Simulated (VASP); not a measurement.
# RbCaH3 (Cmmm) in VASP: further runs, part 2 of 2

VASP 6.6.1. The steps go on from the part before.

## Step 3: Single point, r2SCAN (strain +0.0450 x Voigt [0, 0, 0, 1, 0, 0])

The input, POSCAR:

```
RbCaH3
1.0
    4.5470000000      0.0000000000      0.0000000000
    0.0000000000      4.5470000000      0.1023075000
    0.0000000000      0.1023075000      4.5470000000
Rb Ca H
1 1 3
Direct
    0.0000000000      0.0000000000      0.0000000000
    0.5000000000      0.5000000000      0.5000000000
    0.0000000000      0.5000000000      0.5000000000
    0.5000000000      0.0000000000      0.5000000000
    0.5000000000      0.5000000000      0.0000000000
```

The input, INCAR.step1:

```
SYSTEM = RbCaH3
PREC = Accurate ; ENCUT = 520
ISMEAR = 0 ; SIGMA = 0.05
LREAL = .False. ; LASPH = .True.
NELM = 100 ; NBANDS = 19
GGA = PE ; ALGO = Normal
EDIFF = 1E-4 ; LWAVE = .True.
LCHARG = .False.
```

The input, INCAR.step2:

```
SYSTEM = RbCaH3
PREC = Accurate ; ENCUT = 520
EDIFF = 1E-6 ; ISMEAR = 0
SIGMA = 0.05 ; LREAL = .False.
LASPH = .True. ; NELM = 100
ALGO = Normal ; ISIF = 2
LWAVE = .False. ; LCHARG = .True.
METAGGA = R2SCAN ; LMIXTAU = .True.
LELF = .True. ; LVHAR = .True.
NBANDS = 19 ; ISTART = 1
```

The input, KPOINTS:

```
Automatic mesh
0
Gamma
  6 6 6
  0 0 0
```

Potentials or basis: VASP PAW PBE potentials, release 64 (Rb_sv, Ca_sv, H).

The run is started by

```sh
$ cat potpaw_PBE.64/Rb_sv/POTCAR potpaw_PBE.64/Ca_sv/POTCAR potpaw_PBE.64/H/POTCAR > POTCAR
$ cp INCAR.step1 INCAR
$ mpirun -np 1 vasp_std > vasp.out
$ cp INCAR.step2 INCAR
$ mpirun -np 1 vasp_std > vasp.out
```

Wall time 5.3 min (1 thread of Intel Xeon Platinum 8375C at 2.90GHz (Ice Lake), shared host); peak memory 0.28 GiB.

It converged, with:

- Free energy: -33.7763 eV
- Pressure: -0.4 GPa
- Band gap on the k mesh: 3.66 eV

Stress tensor (GPa, compression positive):
```
-0.45  0.00  0.00
 0.00 -0.44 -0.86
 0.00 -0.86 -0.44
```

Levels at points of the mesh, in eV from the valence-band top:
| k point | band 7 | band 8 | band 9 | band 10 | band 11 | band 12 | band 13 | band 14 | band 15 | band 16 |
| --- | --- | --- | --- | --- | --- | --- | --- | --- | --- | --- |
| (0.00, 0.00, 0.00) | -9.74 | -9.73 | -2.77 | -0.45 | -0.43 | 6.66 | 6.71 | 6.85 | 7.97 | 8.02 |
| (0.50, 0.00, 0.00) | -9.73 | -9.72 | -1.56 | -0.73 | -0.21 | 6.20 | 6.22 | 6.40 | 6.79 | 7.00 |
| (0.00, 0.50, 0.00) | -9.73 | -9.73 | -1.56 | -0.73 | -0.22 | 6.21 | 6.21 | 6.36 | 6.80 | 7.02 |
| (0.50, 0.50, 0.00) | -9.88 | -9.71 | -1.19 | -0.11 | -0.11 | 3.67 | 5.58 | 5.60 | 6.41 | 6.98 |
| (0.00, 0.50, 0.50) | -9.88 | -9.71 | -1.20 | -0.21 | 0.00 | 3.66 | 5.59 | 5.61 | 6.39 | 6.97 |
| (0.50, 0.50, 0.50) | -9.85 | -9.85 | -0.39 | -0.30 | -0.18 | 4.82 | 4.91 | 5.02 | 6.46 | 7.02 |

Caveat: the cell differs from its parent crystal (strain +0.0450 x Voigt [0, 0, 0, 1, 0, 0]); the PAW data sets were made with another functional, which shifts forces and pressure a little. A k mesh can miss the band edges.

## Step 4: Single point, r2SCAN (strain +0.0525 x Voigt [0, 0, 0, 1, 0, 0])

POSCAR, as its differences from that of step 3:

```diff
@@ -3,4 +3,4 @@
     4.5470000000      0.0000000000      0.0000000000
-    0.0000000000      4.5470000000      0.1023075000
-    0.0000000000      0.1023075000      4.5470000000
+    0.0000000000      4.5470000000      0.1193587500
+    0.0000000000      0.1193587500      4.5470000000
 Rb Ca H
```

The input, INCAR.step1:

```
SYSTEM = RbCaH3
PREC = Accurate ; ENCUT = 520
ISMEAR = 0 ; SIGMA = 0.05
LREAL = .FALSE. ; LASPH = .TRUE.
NELM = 80 ; NBANDS = 19
GGA = PE ; ALGO = Normal
EDIFF = 1E-4 ; LWAVE = .TRUE.
LCHARG = .FALSE.
```

The input, INCAR.step2:

```
SYSTEM = RbCaH3
PREC = Accurate ; ENCUT = 520
EDIFF = 1E-7 ; ISMEAR = 0
SIGMA = 0.05 ; LREAL = .FALSE.
LASPH = .TRUE. ; NELM = 80
ALGO = Normal ; ISIF = 2
LWAVE = .FALSE. ; LCHARG = .FALSE.
METAGGA = R2SCAN ; LMIXTAU = .TRUE.
NBANDS = 19 ; ISTART = 1
```

The input, KPOINTS:

```
regular mesh
0
G
  6 6 6
  0 0 0
```

Potentials or basis: VASP PAW PBE potentials, release 64 (Rb_sv, Ca_sv, H).

The run is started by

```sh
$ cat potpaw_PBE.64/Rb_sv/POTCAR potpaw_PBE.64/Ca_sv/POTCAR potpaw_PBE.64/H/POTCAR > POTCAR
$ cp INCAR.step1 INCAR
$ mpirun -np 1 vasp_std > vasp.out
$ cp INCAR.step2 INCAR
$ mpirun -np 1 vasp_std > vasp.out
```

OUTCAR:

```text
SYSTEM = RbCaH3
   PREC = Accurate
   ENCUT = 520
   EDIFF = 1E-7
   ISMEAR = 0
   LREAL = .FALSE.
   LASPH = .TRUE.
   NELM = 80
   ISIF = 2
   METAGGA = R2SCAN
   ISTART = 1

 ion  position               nearest neighbor table
   1  0.000  0.000  0.000-   3 3.13   3 3.13   4 3.22   4 3.22   5 3.22   5 3.22   4 3.22   5 3.22
                             4 3.22   5 3.22   3 3.30   3 3.30   2 3.87   2 3.87   2 3.87   2 3.87
   2  0.500  0.500  0.500-   1 3.87   1 3.87   1 3.87   1 3.87   1 4.01   1 4.01   1 4.01   1 4.01

[... 737 lines left out ...]
  --------------------------------------------------------------------------------------
  -------------------------------------------------------------------------------------
  Total       -0.2630164     -0.2610784     -0.2610784      0.0000000     -0.5897751      0.0000000
  in kB       -4.4855720     -4.4525215     -4.4525215      0.0000000    -10.0582284      0.0000000
  external PRESSURE =      -4.4635383 kB  Pullay stress =       0.0000000 kB

 VOLUME and BASIS-vectors are now :
 -----------------------------------------------------------------------------
  energy-cutoff  :      520.00
  volume of cell :       93.95
      direct lattice vectors                 reciprocal lattice vectors
     4.547000000  0.000000000  0.000000000     0.219925225  0.000000000  0.000000000
     0.000000000  4.547000000  0.119358750     0.000000000  0.220076872 -0.005777018
     0.000000000  0.119358750  4.547000000     0.000000000 -0.005777018  0.220076872

 POSITION                                       TOTAL-FORCE (eV/Angst)
 -----------------------------------------------------------------------------------
      0.00000      0.00000      0.00000         0.000000     -0.000000      0.000000
      2.27350      2.33318      2.33318         0.000000      0.000000      0.000000
      0.00000      2.33318      2.33318         0.000000     -0.000000     -0.000000
      2.27350      0.05968      2.27350         0.000000     -0.000000      0.000000
      2.27350      2.27350      0.05968         0.000000     -0.000000      0.000000
 -----------------------------------------------------------------------------------
    total drift:                                0.000000      0.000000      0.000000

  FREE ENERGIE OF THE ION-ELECTRON SYSTEM (eV)
  ---------------------------------------------------
  free  energy   TOTEN  =       -33.7722699221 eV

  energy  without entropy=      -33.7722699221  energy(sigma->0) =      -33.77226992
```

OUTCAR.step1:

```text
SYSTEM = RbCaH3
   PREC = Accurate
   ENCUT = 520
   ISMEAR = 0
   LREAL = .FALSE.
   LASPH = .TRUE.
[... 765 lines left out ...]
      0.00000      2.33318      2.33318         0.000000      0.000000      0.000000
      2.27350      0.05968      2.27350         0.000000      0.000000      0.000000
      2.27350      2.27350      0.05968         0.000000      0.000000      0.000000
 -----------------------------------------------------------------------------------
    total drift:                                0.000000      0.000000      0.000000

  FREE ENERGIE OF THE ION-ELECTRON SYSTEM (eV)
  ---------------------------------------------------
  free  energy   TOTEN  =       -14.9173917297 eV

  energy  without entropy=      -14.9173917297  energy(sigma->0) =      -14.91739173
```

It took 5.4 min on 1 thread of Intel Xeon Platinum 8375C at 2.90GHz (Ice Lake), shared host; peak memory 0.28 GiB.

Results:

```
Free energy            : -33.7723 eV
Pressure               : -0.4 GPa
Band gap on the k mesh : 3.64 eV
```

Caveat: the cell differs from its parent crystal (strain +0.0525 x Voigt [0, 0, 0, 1, 0, 0]); the PAW data sets were made with another functional, which shifts forces and pressure a little. A k mesh can miss the band edges.

## Step 5: The runs side by side

| cell | gap on the mesh (eV) | pressure (GPa) |
| --- | --- | --- |
| a = 4.547, b = 4.549, c = 4.549 Å, angles 93.4, 90.0, 90.0°, 5 atoms | 3.62 | -0.4 |
| a = 4.547, b = 4.548, c = 4.548 Å, angles 87.4, 90.0, 90.0°, 5 atoms | 3.66 | -0.4 |
| a = 4.547, b = 4.549, c = 4.549 Å, angles 87.0, 90.0, 90.0°, 5 atoms | 3.64 | -0.4 |

Alike in all rows: task single point; level r2SCAN; potentials or basis VASP PAW PBE potentials, release 64 (Rb_sv, Ca_sv, H); no spin polarisation; k mesh 6 × 6 × 6; cutoff (eV) 520; smearing gaussian 0.05 eV.

Caveats: the PAW data sets were made with another functional, which shifts forces and pressure a little.

Absolute energies hang on the potentials; compare differences alone.
